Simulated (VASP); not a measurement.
# Ta2O5 (I-42m) in VASP: further runs, part 2 of 2

VASP 6.6.1. The steps go on from the part before.

## (3) Single point, PBEsol (atoms displaced along a vibrational mode, the cell strained)

The input, INCAR:

```
PREC = Accurate ; ENCUT = 520
EDIFF = 1E-7 ; ISMEAR = 0
SIGMA = 0.05 ; LREAL = F
LASPH = T ; NELM = 60
ALGO = Normal ; ISIF = 2
LWAVE = F ; LCHARG = T
GGA = PS ; LELF = T
LVHAR = T ; NBANDS = 35
```

The input, KPOINTS:

```
Automatic mesh
0
Gamma
  8 8 8
```

The input, POSCAR:

```
Ta2O5
1.0
   -2.5505482640      2.5505482640      4.7884217886
    2.5505482640     -2.5505482640      4.7884217886
    2.5505482640      2.5505482640     -4.7884217886
Ta O
2 5
Direct
    0.1967529825      0.1967529825      0.0000000000
    0.8032470175      0.8032470175      0.0000000000
    0.0000000000      0.0000000000      0.0000000000
    0.4756579021     -0.0749315692      0.0000000000
   -0.0749315692      0.4756579021      0.0000000000
    0.0749315692      0.0749315692      0.5505894714
    0.5243420979      0.5243420979      0.4494105286
```

Potentials or basis: VASP PAW PBE potentials, release 64 (Ta_pv, O).

Run with:

```
cat potpaw_PBE.64/Ta_pv/POTCAR potpaw_PBE.64/O/POTCAR > POTCAR
mpirun -np 1 vasp_std > vasp.out
```

OUTCAR:

```text
PREC = Accurate
   ENCUT = 520
   EDIFF = 1E-7
   ISMEAR = 0
   LREAL = F
   LASPH = T
   NELM = 60
   ISIF = 2
   GGA = PS

 ion  position               nearest neighbor table
   1  0.197  0.197  0.000-   3 1.88   6 1.90   7 1.90   4 1.99   5 1.99
   2  0.803  0.803  0.000-   3 1.88   4 1.90   5 1.90   7 1.99   6 1.99
   3  0.000  0.000  0.000-   1 1.88   2 1.88
   4  0.476  0.925  0.000-   2 1.90   1 1.99
   5  0.925  0.476  0.000-   2 1.90   1 1.99
   6  0.075  0.075  0.551-   1 1.90   2 1.99
   7  0.524  0.524  0.449-   1 1.90   2 1.99

  LATTYP: Found a body centered tetragonal cell.
 ALAT       =     5.1010965280
 C/A-ratio  =     1.8774088129

  Lattice vectors:

 A1 = (  -2.5505482640,   2.5505482640,   4.7884217886)
 A2 = (   2.5505482640,  -2.5505482640,   4.7884217886)
 A3 = (   2.5505482640,   2.5505482640,  -4.7884217886)

Analysis of symmetry for initial positions (statically):
=====================================================================
 Subroutine PRICEL returns:
 Original cell was already a primitive cell.

 Routine SETGRP: Setting up the symmetry group for a
 body centered tetragonal supercell.

 Subroutine GETGRP returns: Found  8 space group operations
 (whereof  8 operations were pure point group operations)
 out of a pool of 16 trial point group operations.

The static configuration has the point symmetry D_2d.

Analysis of symmetry for dynamics (positions and initial velocities):
=====================================================================
 Subroutine PRICEL returns:
 Original cell was already a primitive cell.

 Routine SETGRP: Setting up the symmetry group for a
 body centered tetragonal supercell.

 Subroutine GETGRP returns: Found  8 space group operations
 (whereof  8 operations were pure point group operations)
 out of a pool of 16 trial point group operations.

The dynamic configuration has the point symmetry D_2d.

 Subroutine INISYM returns: Found  8 space group operations
 (whereof  8 operations are pure point group operations),
 and found     1 'primitive' translations

----------------------------------------------------------------------------------------

                                     Primitive cell

  volume of cell :     124.6004

  direct lattice vectors                    reciprocal lattice vectors
    -2.550548264  2.550548264  4.788421789     0.000000000  0.196036282  0.104418537
     2.550548264 -2.550548264  4.788421789     0.196036282  0.000000000  0.104418537
     2.550548264  2.550548264 -4.788421789     0.196036282  0.196036282  0.000000000

  length of vectors
     5.994962562  5.994962562  5.994962562     0.222111357  0.222111357  0.277237169

  position of ions in fractional coordinates (direct lattice)
     0.196752983  0.196752983  0.000000000
     0.803247017  0.803247017  0.000000000
     0.000000000  0.000000000  0.000000000
     0.475657902  0.925068431  0.000000000
     0.925068431  0.475657902  0.000000000
     0.074931569  0.074931569  0.550589471
     0.524342098  0.524342098  0.449410529

  ion indices of the primitive-cell ions
   primitive index   ion index
                 1           1
                 2           2
                 3           3
                 4           4
[... 35 lines left out ...]
  0.375000 -0.000000  0.000000      8.000000
  0.500000 -0.000000  0.000000      4.000000
  0.125000  0.125000  0.000000      8.000000
[... 16 lines left out ...]
  0.250000  0.125000  0.125000     16.000000
  0.375000  0.125000  0.125000      8.000000
 [... further k-points ...]
   k-points           NKPTS =     59   k-points in BZ     NKDIM =     59   number of bands    NBANDS=     35
   number of dos      NEDOS =    301   number of ions     NIONS =      7
   total plane-waves  NPLWV = 110592
   dimension x,y,z NGX =    48 NGY =   48 NGZ =   48
   dimension x,y,z NGXF=    96 NGYF=   96 NGZF=   96
   ions per type =               2   5
   NGX,Y,Z   is equivalent  to a cutoff of  13.31, 13.31, 13.31 a.u.
   NGXF,Y,Z  is equivalent  to a cutoff of  26.62, 26.62, 26.62 a.u.
 SYSTEM =  unknown system
   PREC   = accura    normal or accurate (medium, high low for compatibility)
   ISTART =      0    job   : 0-new  1-cont  2-samecut
   ICHARG =      2    charge: 1-file 2-atom 10-const
   ISPIN  =      1    spin polarized calculation?
   LNONCOLLINEAR =      F non collinear calculations
   LSORBIT =      F    spin-orbit coupling
   LASPH  =      T    aspherical Exc in radial PAW
   ENCUT  =  520.0 eV  38.22 Ry    6.18 a.u.  11.15 11.15 11.15*2*pi/ulx,y,z
   NELM   =     60;   NELMIN=  2; NELMDL= -5     # of ELM steps
   EDIFF  = 0.1E-06   stopping-criterion for ELM
   LREAL  =      F    real-space projection
   EDIFFG = 0.1E-05   stopping-criterion for IOM
   NSW    =      0    number of steps for IOM
   IBRION =     -1    ionic relax: 0-MD 1-quasi-New 2-CG
   NFREE  =      0    steps in history (QN), initial steepest desc. (CG)
   ISIF   =      2    stress and relaxation
   ISYM   =      2    0-nonsym 1-usesym 2-fastsym
   POTIM  = 0.5000    time-step for ionic-motion
   TEBEG  =    0.0;   TEEND  =   0.0 temperature during run
   PSTRESS=    0.0 pullay stress
   NELECT =      52.0000    total number of electrons
   NUPDOWN=      -1.0000    fix difference up-down
   EMIN   =  10.00;   EMAX   =-10.00  energy-range for DOS
   EFERMI =   0.00;   METHOD = LEGACY
   ISMEAR =     0;   SIGMA  =   0.05  broadening in eV -4-tet -1-fermi 0-gaus
   EFERMI_NEDOS =   21; number of points for ismear=-14 and -15
   IALGO  =     38    algorithm
   IMIX   =      4    mixing-type and parameters
     AMIX     =   0.40;   BMIX     =  1.00
     AMIX_MAG =   1.60;   BMIX_MAG =  1.00
  volume/ion in A,a.u.               =      17.80       120.12
  Fermi-wavevector in a.u.,A,eV,Ry     =   1.223403  2.311896 20.364034  1.496714
  Thomas-Fermi vector in A             =   2.358515
   LORBIT       =      0    0 simple, 1 ext, 2 COOP (PROOUT), +10 PAW based schemes
   GGA     = PS    functional components
   LHFCALC =     F    Hartree Fock is set to
   AEXX    =    0.0000 exact exchange contribution
   IVDW    =     0    specifies the selected vdW correction
   LEPSILON=     F    determine dielectric tensor
   LRPA    =     F    only Hartree local field effects (RPA)
 non-spin polarized calculation
 Gauss-broadening in eV      SIGMA  =   0.05
  energy-cutoff  :      520.00
  volume of cell :      124.60
 maximum number of plane-waves:      3382
 NGX is ok and might be reduce to    48
   NGX = 23   NGY = 23   NGZ = 23

 number of electron      52.0000004 magnetization

 Free energy of the ion-electron system (eV)
  ---------------------------------------------------
  ext. energy  EPLUGINS =         0.00000000
  ---------------------------------------------------
  free energy    TOTEN  =       -70.48850957 eV

  energy without entropy =      -70.48850957  energy(sigma->0) =      -70.48850957

 E-fermi :  -0.6403     XC(G=0):  -8.6013

 val. band max:       -0.8567039592   @ k =   0.5000   0.5000   0.5000
 cond. band min:       1.7058609985   @ k =   0.0000   0.0000   0.0000
 fundamental gap:      2.5625649577
 Fermi energy:        -0.6402545578

 k-point     1 :       0.0000    0.0000    0.0000
  band No.  band energies     occupation
      1     -35.1815      2.00000
      2     -35.0788      2.00000
      3     -35.0569      2.00000
      4     -35.0569      2.00000
      5     -34.9061      2.00000
      6     -34.9061      2.00000
[... 901 lines left out ...]
     34       5.9968      0.00000
     35       6.8664      0.00000

 [... further k-points ...]

------------------------ aborting loop because EDIFF is reached ----------------------------------------

  FORCE on cell =-STRESS in cart. coord.  units (eV):
  Direction    XX          YY          ZZ          XY          YZ          ZX
  --------------------------------------------------------------------------------------
  -------------------------------------------------------------------------------------
  Total       -3.1748161     -3.1748161      0.3308072      0.0000000     -0.0000000      0.0000000
  in kB      -40.8234477    -40.8234477      4.2536919      0.0000000     -0.0000000      0.0000000
  external PRESSURE =     -25.7977345 kB  Pullay stress =       0.0000000 kB

 VOLUME and BASIS-vectors are now :
 -----------------------------------------------------------------------------
  energy-cutoff  :      520.00
  volume of cell :      124.60
      direct lattice vectors                 reciprocal lattice vectors
    -2.550548264  2.550548264  4.788421789     0.000000000  0.196036282  0.104418537
     2.550548264 -2.550548264  4.788421789     0.196036282  0.000000000  0.104418537
     2.550548264  2.550548264 -4.788421789     0.196036282  0.196036282  0.000000000

 POSITION                                       TOTAL-FORCE (eV/Angst)
 -----------------------------------------------------------------------------------
      0.00000      0.00000      1.88427        -0.000000      0.000000      1.444750
      0.00000      0.00000      7.69257        -0.000000      0.000000     -1.444750
      0.00000      0.00000      0.00000        -0.000000      0.000000      0.000000
      1.14624     -1.14624      6.70727        -0.121014      0.121014      0.241652
     -1.14624      1.14624      6.70727         0.121014     -0.121014      0.241652
      1.40431      1.40431     -1.91885         0.121014      0.121014     -0.241652
      1.14624      1.14624      2.86958        -0.121014     -0.121014     -0.241652
 -----------------------------------------------------------------------------------
    total drift:                               -0.000000     -0.000000     -0.000001

  FREE ENERGIE OF THE ION-ELECTRON SYSTEM (eV)
  ---------------------------------------------------
  free  energy   TOTEN  =       -70.4885095730 eV

  energy  without entropy=      -70.4885095730  energy(sigma->0) =      -70.48850957
```

Run time: 4.2 min. Hardware: 1 thread of Intel Xeon Platinum 8488C (Sapphire Rapids), shared host; peak memory 0.43 GiB.

Results:

```yaml
Free_energy: -70.4885 eV
Pressure: -2.6 GPa
Largest_force: 1.445 eV/Å
Band_gap_on_the_k_mesh: 2.56 eV (least direct gap 2.62 eV)
```

Forces on the atoms (eV/Å):
```
Ta   0.000  0.000  1.445
Ta   0.000  0.000 -1.445
O    0.000  0.000  0.000
O   -0.121  0.121  0.242
O    0.121 -0.121  0.242
O    0.121  0.121 -0.242
O   -0.121 -0.121 -0.242
```

Stress tensor (GPa, compression positive):
```
-4.08  0.00  0.00
 0.00 -4.08  0.00
 0.00  0.00  0.43
```

Caveat: the cell differs from its parent crystal (atoms displaced along a vibrational mode, the cell strained); the PAW data sets were made with another functional, which shifts forces and pressure a little; spin-orbit coupling is left out, which moves the levels of the heavy elements.

## (4) Single point, PBEsol (atoms displaced along a vibrational mode, the cell strained)

The input, INCAR:

```
PREC = Accurate ; ENCUT = 520
EDIFF = 1E-7 ; ISMEAR = 0
SIGMA = 0.05 ; LREAL = False
LASPH = True ; NELM = 80
ALGO = Normal ; ISIF = 2
LWAVE = False ; LCHARG = False
GGA = PS ; NBANDS = 35
```

KPOINTS is that of step 3.

The input, POSCAR:

```
Ta2O5
1.0
   -2.5505482640      2.5505482640      4.7884217886
    2.5505482640     -2.5505482640      4.7884217886
    2.5505482640      2.5505482640     -4.7884217886
Ta O
2 5
Direct
    0.1967529825      0.1967529825      0.0000000000
    0.8032470175      0.8032470175      0.0000000000
    0.0000000000      0.0000000000      0.0000000000
    0.4837703469     -0.0499592674      0.0000000000
   -0.0499592674      0.4837703469      0.0000000000
    0.0499592674      0.0499592674      0.5337296143
    0.5162296531      0.5162296531      0.4662703857
```

Run with:

```
cat potpaw_PBE.64/Ta_pv/POTCAR potpaw_PBE.64/O/POTCAR > POTCAR
mpirun -np 1 vasp_std > vasp.out
```

It took 4.1 min on 1 thread of Intel Xeon Platinum 8488C (Sapphire Rapids), shared host; peak memory 0.43 GiB.

It converged, with:

| Item | Value |
| --- | --- |
| Free energy | -70.3330 eV |
| Pressure | 4.8 GPa |
| Largest force | 0.525 eV/Å |
| Band gap on the k mesh | 2.19 eV (least direct gap 2.22 eV) |

Forces in eV/Å, atoms in the order of the input:
```
Ta   0.000  0.000 -0.013
Ta   0.000  0.000  0.013
O    0.000  0.000  0.000
O   -0.122  0.122 -0.496
O    0.122 -0.122 -0.496
O    0.122  0.122  0.496
O   -0.122 -0.122  0.496
```

Stress tensor (GPa, compression positive):
```
5.51 0.00 0.00
0.00 5.51 0.00
0.00 0.00 3.49
```

Levels at points of the mesh, in eV from the valence-band top:
```
           k point  band 24  band 25  band 26  band 27  band 28  band 29
(0.00, 0.00, 0.00)    -1.04    -1.04    -0.03     2.19     3.88     3.88
(0.50, 0.00, 0.00)    -1.62    -0.66    -0.62     3.35     3.37     4.56
(0.50, 0.50, 0.00)    -2.17    -1.33    -1.32     3.57     4.64     5.04
(0.50, 0.50, 0.50)    -1.12    -1.12     0.00     2.31     4.57     4.57
```

Caveat: the cell differs from its parent crystal (atoms displaced along a vibrational mode, the cell strained); the cell stands under pressure; the PAW data sets were made with another functional, which shifts forces and pressure a little; spin-orbit coupling is left out, which moves the levels of the heavy elements. A k mesh can miss the band edges.

## (5) Single point, PBEsol (atoms displaced along a vibrational mode, the cell strained)

The input, INCAR:

```
  PREC = Accurate
  ENCUT = 520
  EDIFF = 1E-7
  ISMEAR = 0
  SIGMA = 0.05
  LREAL = F
  LASPH = T
  NELM = 100
  ALGO = Normal
  ISIF = 2
  LWAVE = F
  LCHARG = T
  GGA = PS
  LELF = T
  LVHAR = T
  NBANDS = 35
```

The input, KPOINTS:

```
regular mesh
0
Gamma
  8 8 8
```

The input, POSCAR:

```
Ta2O5
1.0
   -2.5856631789      2.5856631789      4.7884217886
    2.5856631789     -2.5856631789      4.7884217886
    2.5856631789      2.5856631789     -4.7884217886
Ta O
2 5
Direct
    0.1967529825      0.1967529825      0.0000000000
    0.8032470175      0.8032470175      0.0000000000
    0.0000000000      0.0000000000      0.0000000000
    0.4918875552     -0.0249723018      0.0000000000
   -0.0249723018      0.4918875552      0.0000000000
    0.0249723018      0.0249723018      0.5168598571
    0.5081124448      0.5081124448      0.4831401429
```

Run with:

```
cat potpaw_PBE.64/Ta_pv/POTCAR potpaw_PBE.64/O/POTCAR > POTCAR
mpirun -np 1 vasp_std > vasp.out
```

Run time: 3.9 min. Hardware: 1 thread of Intel Xeon Platinum 8488C (Sapphire Rapids), shared host; peak memory 0.44 GiB.

It converged, with:

```
Free energy            : -70.1297 eV
Pressure               : 4.4 GPa
Largest force          : 0.388 eV/Å
Band gap on the k mesh : 1.78 eV (least direct gap 1.78 eV)
```

Forces in eV/Å, atoms in the order of the input:
```
Ta   0.000  0.000 -0.361
Ta   0.000  0.000  0.361
O    0.000  0.000  0.000
O   -0.064  0.064 -0.377
O    0.064 -0.064 -0.377
O    0.064  0.064  0.377
O   -0.064 -0.064  0.377
```

Stress tensor (GPa, compression positive):
```
5.47 0.00 0.00
0.00 5.47 0.00
0.00 0.00 2.22
```

Levels at points of the mesh, in eV from the valence-band top:
| k point | band 22 | band 23 | band 24 | band 25 | band 26 | band 27 | band 28 | band 29 | band 30 | band 31 |
| --- | --- | --- | --- | --- | --- | --- | --- | --- | --- | --- |
| (0.00, 0.00, 0.00) | -2.04 | -1.68 | -1.26 | -1.26 | -0.01 | 1.78 | 2.56 | 2.56 | 3.05 | 4.41 |
| (0.50, 0.00, 0.00) | -2.60 | -2.47 | -1.99 | -0.80 | -0.79 | 3.15 | 3.50 | 4.30 | 4.44 | 4.69 |
| (0.50, 0.50, 0.00) | -2.47 | -2.40 | -2.38 | -1.91 | -1.85 | 2.48 | 4.23 | 4.32 | 4.89 | 4.98 |
| (0.50, 0.50, 0.50) | -2.16 | -1.60 | -1.26 | -1.26 | 0.00 | 1.90 | 4.20 | 4.20 | 5.21 | 5.33 |

Caveat: the cell differs from its parent crystal (atoms displaced along a vibrational mode, the cell strained); the cell stands under pressure; the PAW data sets were made with another functional, which shifts forces and pressure a little; spin-orbit coupling is left out, which moves the levels of the heavy elements. A k mesh can miss the band edges.

## (6) Single point, PBEsol (atoms displaced along a vibrational mode, the cell strained)

The input, INCAR:

```
SYSTEM = Ta2O5
PREC = Accurate
ENCUT = 520
EDIFF = 1E-7
ISMEAR = 0
SIGMA = 0.05
LREAL = .False.
LASPH = .True.
NELM = 100
ALGO = Normal
ISIF = 2
LWAVE = .False.
LCHARG = .False.
GGA = PS
NBANDS = 35
```

The input, KPOINTS:

```
regular mesh
0
Gamma
  8 8 8
  0 0 0
```

The input, POSCAR:

```
Ta2O5
1.0
   -2.5856631789      2.5856631789      4.7884217886
    2.5856631789     -2.5856631789      4.7884217886
    2.5856631789      2.5856631789     -4.7884217886
Ta O
2 5
Direct
    0.1967529825      0.1967529825      0.0000000000
    0.8032470175      0.8032470175      0.0000000000
    0.0000000000      0.0000000000      0.0000000000
    0.4756579021     -0.0749315692      0.0000000000
   -0.0749315692      0.4756579021      0.0000000000
    0.0749315692      0.0749315692      0.5505894714
    0.5243420979      0.5243420979      0.4494105286
```

Potentials or basis: VASP PAW PBE potentials, release 64 (Ta_pv, O).

Run with:

```
cat potpaw_PBE.64/Ta_pv/POTCAR potpaw_PBE.64/O/POTCAR > POTCAR
mpirun -np 1 vasp_std > vasp.out
```

Wall time 4.5 min (1 thread of Intel Xeon Platinum 8488C (Sapphire Rapids), shared host); peak memory 0.44 GiB.

Results (log left out):

* Free energy: -70.3453 eV
* Pressure: -6.8 GPa
* Largest force: 1.986 eV/Å
* Band gap on the k mesh: 2.43 eV (least direct gap 2.48 eV)

Forces on the atoms (eV/Å):
```
Ta   0.000  0.000  1.986
Ta   0.000  0.000 -1.986
O    0.000  0.000  0.000
O   -0.110  0.110  0.535
O    0.110 -0.110  0.535
O    0.110  0.110 -0.535
O   -0.110 -0.110 -0.535
```

Stress tensor (GPa, compression positive):
```
-9.38  0.00  0.00
 0.00 -9.38  0.00
 0.00  0.00 -1.65
```

Levels at points of the mesh, in eV from the valence-band top:
| k point | band 24 | band 25 | band 26 | band 27 | band 28 | band 29 |
| --- | --- | --- | --- | --- | --- | --- |
| (0.00, 0.00, 0.00) | -0.62 | -0.62 | -0.05 | 2.43 | 4.52 | 4.52 |
| (0.50, 0.00, 0.00) | -1.13 | -0.50 | -0.43 | 3.24 | 3.39 | 4.44 |
| (0.50, 0.50, 0.00) | -1.77 | -0.71 | -0.67 | 4.13 | 4.18 | 4.75 |
| (0.50, 0.50, 0.50) | -0.77 | -0.77 | 0.00 | 2.54 | 4.02 | 4.02 |

Caveat: the cell differs from its parent crystal (atoms displaced along a vibrational mode, the cell strained); the cell stands under tension; the PAW data sets were made with another functional, which shifts forces and pressure a little; spin-orbit coupling is left out, which moves the levels of the heavy elements. A k mesh can miss the band edges.

## (7) Overview

| cell | gap on the mesh (eV) | pressure (GPa) | largest force (eV/Å) |
| --- | --- | --- | --- |
| a = 5.995 Å, angles 129.6, 129.6, 74.0°, 7 atoms, atomic positions A | 1.83 | 10.3 | 1.23 |
| a = 5.995 Å, angles 129.6, 129.6, 74.0°, 7 atoms, atomic positions B | 2.56 | -2.6 | 1.44 |
| a = 5.995 Å, angles 129.6, 129.6, 74.0°, 7 atoms, atomic positions C | 2.19 | 4.8 | 0.52 |
| a = 6.025 Å, angles 129.2, 129.2, 74.7°, 7 atoms, atomic positions A | 1.78 | 4.4 | 0.39 |
| a = 6.025 Å, angles 129.2, 129.2, 74.7°, 7 atoms, atomic positions B | 2.43 | -6.8 | 1.99 |

Alike in all rows: task single point; level PBEsol; potentials or basis VASP PAW PBE potentials, release 64 (Ta_pv, O); no spin polarisation; k mesh 8 × 8 × 8; cutoff (eV) 520; smearing gaussian 0.05 eV.

Caveats: the PAW data sets were made with another functional, which shifts forces and pressure a little; spin-orbit coupling is left out, which moves the levels of the heavy elements; the cell stands under pressure (at least some runs); the cell stands under tension (at least some runs).

Absolute energies hang on the potentials; compare differences alone.
